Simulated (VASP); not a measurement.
# ZrS (C2/m) in VASP: notebook

ZrS is run at these levels: LDA; tasks: single point.

All numbers are computed with VASP 6.6.1; they aren't measurements. Logs are shortened: lines on timing, memory, paths and dates and some standing lists are left out, and cuts for length are marked.

## Step 1: The cell of the first run

It takes space group C2/m (No. 12, monoclinic). The conventional cell has a = 4.772 Å, b = 5.134 Å, c = 3.387 Å, α = 90.00°, β = 126.17°, γ = 90.00°. Zr (site symmetry 2/m) has 6 S at 2.39 to 2.76 Å within 3.2 Å. Within 3.2 Å of S (site symmetry 2/m) lie 6 Zr at 2.39 to 2.76 Å.

## Step 2: Single point, LDA (engineering shear strain xy -0.1400, strain +e along x and -e along y -0.0733)

The input, INCAR:

```
PREC = Accurate
ENCUT = 500
EDIFF = 1E-6
ISMEAR = 0
SIGMA = 0.15
LREAL = F
LASPH = T
NELM = 120
ALGO = Normal
ISIF = 2
LWAVE = F
LCHARG = F
GGA = CA
NBANDS = 16
GGA_COMPAT = F
```

The input, KPOINTS:

```
regular mesh
0
Gamma
  16 16 16
```

The input, POSCAR:

```
ZrS
1.0
   -0.1797001308      2.7553164345      2.5671447261
    2.3789730177     -0.1797001308      2.5671447261
    2.1992728868      2.5756163037      0.0000000000
Zr S
1 1
Direct
    0.0000000000      0.0000000000      0.0000000000
    0.5000000000      0.5000000000      0.5000000000
```

Potentials or basis: VASP PAW LDA potentials, release 64 (Zr_sv, S).

The run is started by

```
cat potpaw_LDA.64/Zr_sv/POTCAR potpaw_LDA.64/S/POTCAR > POTCAR
mpirun -np 1 vasp_std > vasp.out
```

OUTCAR:

```text
PREC = Accurate
   ENCUT = 500
   EDIFF = 1E-6
   ISMEAR = 0
   LREAL = F
   LASPH = T
   NELM = 120
   ISIF = 2
   GGA = CA

 ion  position               nearest neighbor table
   1  0.000  0.000  0.000-   2 2.39   2 2.39   2 2.57   2 2.57   2 2.76   2 2.76
   2  0.500  0.500  0.500-   1 2.39   1 2.39   1 2.57   1 2.57   1 2.76   1 2.76

  LATTYP: Found a base centered monoclinic cell.
 ALAT       =     4.7715007097
 B/A-ratio  =     1.0760324193
 C/A-ratio  =     0.7098034172
 COS(beta)  =    -0.5902349667

  Lattice vectors:

 A1 = (  -2.3789730177,   0.1797001308,  -2.5671447261)
 A2 = (  -2.3789730176,   0.1797001308,   2.5671447261)
 A3 = (   2.1992728868,   2.5756163037,   0.0000000000)

Analysis of symmetry for initial positions (statically):
=====================================================================
 Subroutine PRICEL returns:
 Original cell was already a primitive cell.

 Routine SETGRP: Setting up the symmetry group for a
 base centered monoclinic supercell.

 Subroutine GETGRP returns: Found  4 space group operations
 (whereof  4 operations were pure point group operations)
 out of a pool of  4 trial point group operations.

The static configuration has the point symmetry C_2h.

Analysis of symmetry for dynamics (positions and initial velocities):
=====================================================================
 Subroutine PRICEL returns:
 Original cell was already a primitive cell.

 Routine SETGRP: Setting up the symmetry group for a
 base centered monoclinic supercell.

 Subroutine GETGRP returns: Found  4 space group operations
 (whereof  4 operations were pure point group operations)
 out of a pool of  4 trial point group operations.

The dynamic configuration has the point symmetry C_2h.

 Subroutine INISYM returns: Found  4 space group operations
 (whereof  4 operations are pure point group operations),
 and found     1 'primitive' translations

----------------------------------------------------------------------------------------

                                     Primitive cell

  volume of cell :      33.4886

  direct lattice vectors                    reciprocal lattice vectors
    -0.179700131  2.755316435  2.567144726    -0.197439934  0.168590443  0.194768918
     2.378973018 -0.179700131  2.567144726     0.197439934 -0.168590443  0.194768918
     2.199272887  2.575616304  0.000000000     0.224990607  0.196141116 -0.194768918

  length of vectors
[... 82 lines left out ...]
   EDIFF  = 0.1E-05   stopping-criterion for ELM
   LREAL  =      F    real-space projection
   EDIFFG = 0.1E-04   stopping-criterion for IOM
   NSW    =      0    number of steps for IOM
   IBRION =     -1    ionic relax: 0-MD 1-quasi-New 2-CG
   NFREE  =      0    steps in history (QN), initial steepest desc. (CG)
   ISIF   =      2    stress and relaxation
   ISYM   =      2    0-nonsym 1-usesym 2-fastsym
   POTIM  = 0.5000    time-step for ionic-motion
   TEBEG  =    0.0;   TEEND  =   0.0 temperature during run
   PSTRESS=    0.0 pullay stress
   NELECT =      18.0000    total number of electrons
   NUPDOWN=      -1.0000    fix difference up-down
   EMIN   =  10.00;   EMAX   =-10.00  energy-range for DOS
   EFERMI =   0.00;   METHOD = LEGACY
   ISMEAR =     0;   SIGMA  =   0.15  broadening in eV -4-tet -1-fermi 0-gaus
   EFERMI_NEDOS =   21; number of points for ismear=-14 and -15
   IALGO  =     38    algorithm
   IMIX   =      4    mixing-type and parameters
     AMIX     =   0.40;   BMIX     =  1.00
     AMIX_MAG =   1.60;   BMIX_MAG =  1.00
  volume/ion in A,a.u.               =      16.74       113.00
  Fermi-wavevector in a.u.,A,eV,Ry     =   1.331068  2.515353 24.106004  1.771741
  Thomas-Fermi vector in A             =   2.460107
   LORBIT       =      0    0 simple, 1 ext, 2 COOP (PROOUT), +10 PAW based schemes
   GGA     = CA    functional components
   LHFCALC =     F    Hartree Fock is set to
   AEXX    =    0.0000 exact exchange contribution
   IVDW    =     0    specifies the selected vdW correction
   LEPSILON=     F    determine dielectric tensor
   LRPA    =     F    only Hartree local field effects (RPA)
 non-spin polarized calculation
 Gauss-broadening in eV      SIGMA  =   0.15
  energy-cutoff  :      500.00
  volume of cell :       33.49
 maximum number of plane-waves:       872
   NGX = 13   NGY = 13   NGZ = 13

 number of electron      18.0000001 magnetization

 Free energy of the ion-electron system (eV)
  ---------------------------------------------------
  ext. energy  EPLUGINS =         0.00000000
  ---------------------------------------------------
  free energy    TOTEN  =       -16.73162967 eV

  energy without entropy =      -16.71760010  energy(sigma->0) =      -16.72461489

 E-fermi :  11.4187     XC(G=0): -11.8848

 val. band max:       11.4167616981   @ k =  -0.1250   0.1250   0.0000
 cond. band min:      11.4193088926   @ k =   0.4375  -0.0000   0.1250
 fundamental gap:      0.0025471944
 Fermi energy:        11.4186793688

 k-point     1 :       0.0000    0.0000    0.0000
  band No.  band energies     occupation
      1     -37.9990      2.00000
      2     -16.2631      2.00000
      3     -16.1205      2.00000
      4     -16.0055      2.00000
      5      -4.6327      2.00000
      6       7.7343      2.00000
[... 433 lines left out ...]
      3     -16.1345      2.00000
      4     -16.0090      2.00000
      5      -4.4757      2.00000
      6       6.9771      2.00000
[... 8 lines left out ...]
     15      19.3264      0.00000
     16      22.2144      0.00000

 [... further k-points ...]

------------------------ aborting loop because EDIFF is reached ----------------------------------------

  FORCE on cell =-STRESS in cart. coord.  units (eV):
  Direction    XX          YY          ZZ          XY          YZ          ZX
  --------------------------------------------------------------------------------------
  -------------------------------------------------------------------------------------
  Total        7.8324485     -2.4504544      0.0494792      0.3928204      0.0000000      0.0000000
  in kB      374.7240851   -117.2359197      2.3672075     18.7935204      0.0000000      0.0000000
  external PRESSURE =      86.6184577 kB  Pullay stress =       0.0000000 kB

 VOLUME and BASIS-vectors are now :
 -----------------------------------------------------------------------------
  energy-cutoff  :      500.00
  volume of cell :       33.49
      direct lattice vectors                 reciprocal lattice vectors
    -0.179700131  2.755316435  2.567144726    -0.197439934  0.168590443  0.194768918
     2.378973018 -0.179700131  2.567144726     0.197439934 -0.168590443  0.194768918
     2.199272887  2.575616304  0.000000000     0.224990607  0.196141116 -0.194768918

 POSITION                                       TOTAL-FORCE (eV/Angst)
 -----------------------------------------------------------------------------------
      0.00000      0.00000      0.00000        -0.000000      0.000000      0.000000
      2.19927      2.57562      2.56714         0.000000      0.000000     -0.000000
 -----------------------------------------------------------------------------------
    total drift:                                0.000000      0.000000      0.000000

  FREE ENERGIE OF THE ION-ELECTRON SYSTEM (eV)
  ---------------------------------------------------
  free  energy   TOTEN  =       -16.7316296699 eV

  energy  without entropy=      -16.7176001026  energy(sigma->0) =      -16.72461489
```

It took 9 min on 1 thread of Oxide Virtual Turin-like, shared host; peak memory 0.56 GiB.

Results:

| Quantity | Value |
| --- | --- |
| Free energy | -16.7316 eV |
| Pressure | 8.7 GPa |
| Band gap on the k mesh | zero (bands 9 and 10 overlap by 3.05 eV) |

Levels at points of the mesh, in eV from the Fermi level:
```
           k point  band 6  band 7  band 8  band 9  band 10  band 11  band 12  band 13
(0.00, 0.00, 0.00)   -3.68   -3.51   -2.76   -2.48    -1.80    -0.88    -0.68    -0.20
(0.50, 0.00, 0.00)   -8.32   -6.25   -5.45    0.83     1.99     2.33     2.47     4.35
(0.50, 0.50, 0.00)   -6.26   -4.72   -3.60   -3.56     0.48     2.09     3.10     3.30
(0.00, 0.00, 0.50)   -8.30   -6.81   -6.24    1.17     1.77     1.95     3.54     5.21
(0.50, 0.00, 0.50)   -6.70   -4.07   -3.80   -3.76     0.13     1.80     2.38     3.57
(0.00, 0.50, 0.50)   -5.66   -4.67   -4.63   -3.69     0.28     2.02     2.82     3.81
```

Caveat: the cell differs from its parent crystal (engineering shear strain xy -0.1400, strain +e along x and -e along y -0.0733); the stress differs along the axes, from -12 to 37 GPa.

## Step 3: Single point, LDA (engineering shear strain xy -0.1400, strain +e along x and -e along y -0.0367)

The input, INCAR:

```
SYSTEM = ZrS
PREC = Accurate ; ENCUT = 500
EDIFF = 1E-6 ; ISMEAR = 0
SIGMA = 0.15 ; LREAL = .FALSE.
LASPH = .TRUE. ; NELM = 120
ALGO = Normal ; ISIF = 2
LWAVE = .FALSE. ; LCHARG = .FALSE.
NBANDS = 16 ; GGA_COMPAT = .FALSE.
```

The input, KPOINTS:

```
Automatic mesh
0
G
  16 16 16
  0 0 0
```

The input, POSCAR:

```
ZrS
1.0
   -0.1797001308      2.6613589375      2.5671447261
    2.4729305147     -0.1797001308      2.5671447261
    2.2932303838      2.4816588067      0.0000000000
Zr S
1 1
Direct
    0.0000000000      0.0000000000      0.0000000000
    0.5000000000      0.5000000000      0.5000000000
```

Potentials or basis: VASP PAW LDA potentials, release 64 (Zr_sv, S).

The run is started by

```
cat potpaw_LDA.64/Zr_sv/POTCAR potpaw_LDA.64/S/POTCAR > POTCAR
mpirun -np 1 vasp_std > vasp.out
```

OUTCAR:

```text
SYSTEM = ZrS
   PREC = Accurate
   ENCUT = 500
   EDIFF = 1E-6
   ISMEAR = 0
   LREAL = .FALSE.
   LASPH = .TRUE.
   NELM = 120
   ISIF = 2

 ion  position               nearest neighbor table
   1  0.000  0.000  0.000-   2 2.48   2 2.48   2 2.57   2 2.57   2 2.67   2 2.67
   2  0.500  0.500  0.500-   1 2.48   1 2.48   1 2.57   1 2.57   1 2.67   1 2.67

  LATTYP: Found a base centered monoclinic cell.
 ALAT       =     4.9589020830
 B/A-ratio  =     1.0353681856
 C/A-ratio  =     0.6813976985
 COS(beta)  =    -0.6236605896

  Lattice vectors:

 A1 = (  -2.4729305147,   0.1797001308,  -2.5671447261)
 A2 = (  -2.4729305146,   0.1797001308,   2.5671447261)
 A3 = (   2.2932303838,   2.4816588067,   0.0000000000)

Analysis of symmetry for initial positions (statically):
=====================================================================
 Subroutine PRICEL returns:
 Original cell was already a primitive cell.

 Routine SETGRP: Setting up the symmetry group for a
 base centered monoclinic supercell.

 Subroutine GETGRP returns: Found  4 space group operations
 (whereof  4 operations were pure point group operations)
 out of a pool of  4 trial point group operations.

The static configuration has the point symmetry C_2h.

[... 161 lines left out ...]

 val. band max:       11.4075282566   @ k =  -0.1250   0.0625   0.1250
 cond. band min:      11.4087056457   @ k =  -0.3750  -0.4375   0.4375
 fundamental gap:      0.0011773892
 Fermi energy:        11.4080587099

 k-point     1 :       0.0000    0.0000    0.0000
  band No.  band energies     occupation
      1     -38.0829      2.00000
      2     -16.2951      2.00000
      3     -16.2115      2.00000
      4     -16.0792      2.00000
      5      -4.6259      2.00000
      6       7.6693      2.00000
[... 433 lines left out ...]
      3     -16.2242      2.00000
      4     -16.0817      2.00000
      5      -4.4826      2.00000
      6       6.9042      2.00000
[... 8 lines left out ...]
     15      19.1813      0.00000
     16      22.0514      0.00000

 [... further k-points ...]

------------------------ aborting loop because EDIFF is reached ----------------------------------------

  FORCE on cell =-STRESS in cart. coord.  units (eV):
  Direction    XX          YY          ZZ          XY          YZ          ZX
  --------------------------------------------------------------------------------------
  -------------------------------------------------------------------------------------
  Total        3.3810587     -1.5438689      0.0417620      0.6650774      0.0000000      0.0000000
  in kB      161.1030407    -73.5633391      1.9899039     31.6900714      0.0000000      0.0000000
  external PRESSURE =      29.8432018 kB  Pullay stress =       0.0000000 kB

 VOLUME and BASIS-vectors are now :
 -----------------------------------------------------------------------------
  energy-cutoff  :      500.00
  volume of cell :       33.62
      direct lattice vectors                 reciprocal lattice vectors
    -0.179700131  2.661358938  2.567144726    -0.189466690  0.175080785  0.194768918
     2.472930515 -0.179700131  2.567144726     0.189466690 -0.175080785  0.194768918
     2.293230384  2.481658807  0.000000000     0.216905748  0.202519842 -0.194768918

 POSITION                                       TOTAL-FORCE (eV/Angst)
 -----------------------------------------------------------------------------------
      0.00000      0.00000      0.00000         0.000000      0.000000     -0.000000
      2.29323      2.48166      2.56714         0.000000      0.000000      0.000000
 -----------------------------------------------------------------------------------
    total drift:                                0.000000      0.000000      0.000000

  FREE ENERGIE OF THE ION-ELECTRON SYSTEM (eV)
  ---------------------------------------------------
  free  energy   TOTEN  =       -17.0166287886 eV

  energy  without entropy=      -17.0018048682  energy(sigma->0) =      -17.00921683
```

stdout:

```text
POSCAR found type information on POSCAR ZrS
 POSCAR found :  2 types and       2 ions
 scaLAPACK will be used
 LDA part: xc-table for (Slater(with rela. corr.)+CA(PZ))
 , standard interpolation
 POSCAR, INCAR and KPOINTS ok, starting setup
 FFT: planning ... GRIDC
 FFT: planning ... GRID_SOFT
 FFT: planning ... GRID
 WAVECAR not read
 entering main loop
```

It took 9.7 min on 1 thread of Oxide Virtual Turin-like, shared host; peak memory 0.56 GiB.

Results:

```yaml
Free_energy: -17.0166 eV
Pressure: 3.0 GPa
Band_gap_on_the_k_mesh: zero (bands 9 and 10 overlap by 3.05 eV)
```

Levels at points of the mesh, in eV from the Fermi level:
```tsv
k point	band 6	band 7	band 8	band 9	band 10	band 11	band 12	band 13
(0.00, 0.00, 0.00)	-3.74	-3.51	-2.88	-2.28	-1.69	-0.70	-0.60	-0.50
(0.50, 0.00, 0.00)	-8.31	-6.18	-5.33	0.51	1.99	2.27	2.35	5.08
(0.50, 0.50, 0.00)	-6.27	-4.87	-3.67	-3.67	0.68	2.40	2.92	3.15
(0.00, 0.00, 0.50)	-8.30	-6.76	-6.16	1.27	1.65	1.85	3.35	5.24
(0.50, 0.00, 0.50)	-6.55	-4.21	-4.16	-3.74	0.27	1.85	2.44	3.41
(0.00, 0.50, 0.50)	-6.03	-4.56	-4.51	-3.70	0.33	1.93	2.69	3.56
```

Caveat: the cell differs from its parent crystal (engineering shear strain xy -0.1400, strain +e along x and -e along y -0.0367); the stress differs along the axes, from -7 to 16 GPa.

## Step 4: Single point, LDA (engineering shear strain xy -0.0933, strain +e along x and -e along y -0.0733)

The input, INCAR:

```
SYSTEM = ZrS
PREC = Accurate ; ENCUT = 500
EDIFF = 1E-6 ; ISMEAR = 0
SIGMA = 0.15 ; LREAL = .False.
LASPH = .True. ; NELM = 120
ALGO = Normal ; ISIF = 2
LWAVE = .False. ; LCHARG = .False.
NBANDS = 16 ; GGA_COMPAT = .False.
```

The input, KPOINTS:

```
regular mesh
0
Gamma
  16 16 16
  0 0 0
```

The input, POSCAR:

```
ZrS
1.0
   -0.1197573015      2.7553164345      2.5671447261
    2.3789730177     -0.1197573015      2.5671447261
    2.2592157162      2.6355591331      0.0000000000
Zr S
1 1
Direct
    0.0000000000      0.0000000000      0.0000000000
    0.5000000000      0.5000000000      0.5000000000
```

The run is started by

```
cat potpaw_LDA.64/Zr_sv/POTCAR potpaw_LDA.64/S/POTCAR > POTCAR
mpirun -np 1 vasp_std > vasp.out
```

It took 9.6 min on 1 thread of Oxide Virtual Turin-like, shared host; peak memory 0.55 GiB.

It converged, with:

- Free energy: -16.7556 eV
- Pressure: 8.3 GPa
- Band gap on the k mesh: zero (bands 9 and 10 overlap by 3.01 eV)

Stress tensor (GPa, compression positive):
```
 37.84   1.45   0.00
  1.45 -12.85   0.00
  0.00   0.00  -0.07
```

Levels at points of the mesh, in eV from the Fermi level:
```tsv
k point	band 6	band 7	band 8	band 9	band 10	band 11	band 12	band 13
(0.00, 0.00, 0.00)	-3.66	-3.48	-2.91	-2.35	-1.66	-1.07	-0.69	-0.40
(0.50, 0.00, 0.00)	-8.30	-6.26	-5.75	1.19	1.88	2.20	2.42	4.58
(0.50, 0.50, 0.00)	-6.25	-4.59	-3.79	-3.62	0.38	2.05	3.10	3.33
(0.00, 0.00, 0.50)	-8.30	-6.66	-6.25	1.29	1.82	2.04	3.08	5.33
(0.50, 0.00, 0.50)	-6.67	-4.10	-3.80	-3.78	0.16	2.14	2.46	3.60
(0.00, 0.50, 0.50)	-5.58	-4.69	-4.67	-3.68	0.61	2.03	2.84	3.71
```

Caveat: the cell differs from its parent crystal (engineering shear strain xy -0.0933, strain +e along x and -e along y -0.0733); the stress differs along the axes, from -13 to 38 GPa.

## Step 5: Summary

```tsv
cell	gap on the mesh (eV)	pressure (GPa)
a = 3.770, b = 3.505, c = 3.387 Å, angles 66.3, 58.3, 64.6°, 2 atoms	none	8.7
a = 3.702, b = 3.569, c = 3.379 Å, angles 64.3, 60.3, 64.6°, 2 atoms	none	3.0
a = 3.768, b = 3.502, c = 3.471 Å, angles 65.4, 57.7, 63.1°, 2 atoms	none	8.3
```

Alike in all rows: task single point; level LDA; potentials or basis VASP PAW LDA potentials, release 64 (Zr_sv, S); no spin polarisation; k mesh 16 × 16 × 16; cutoff (eV) 500; smearing gaussian 0.15 eV.

Caveats: the stress differs along the axes, from -12 to 37 GPa (at least some runs); the stress differs along the axes, from -7 to 16 GPa (at least some runs); the stress differs along the axes, from -13 to 38 GPa (at least some runs).

Total energies depend on the potentials used, so only differences within one code and one set of settings carry meaning.
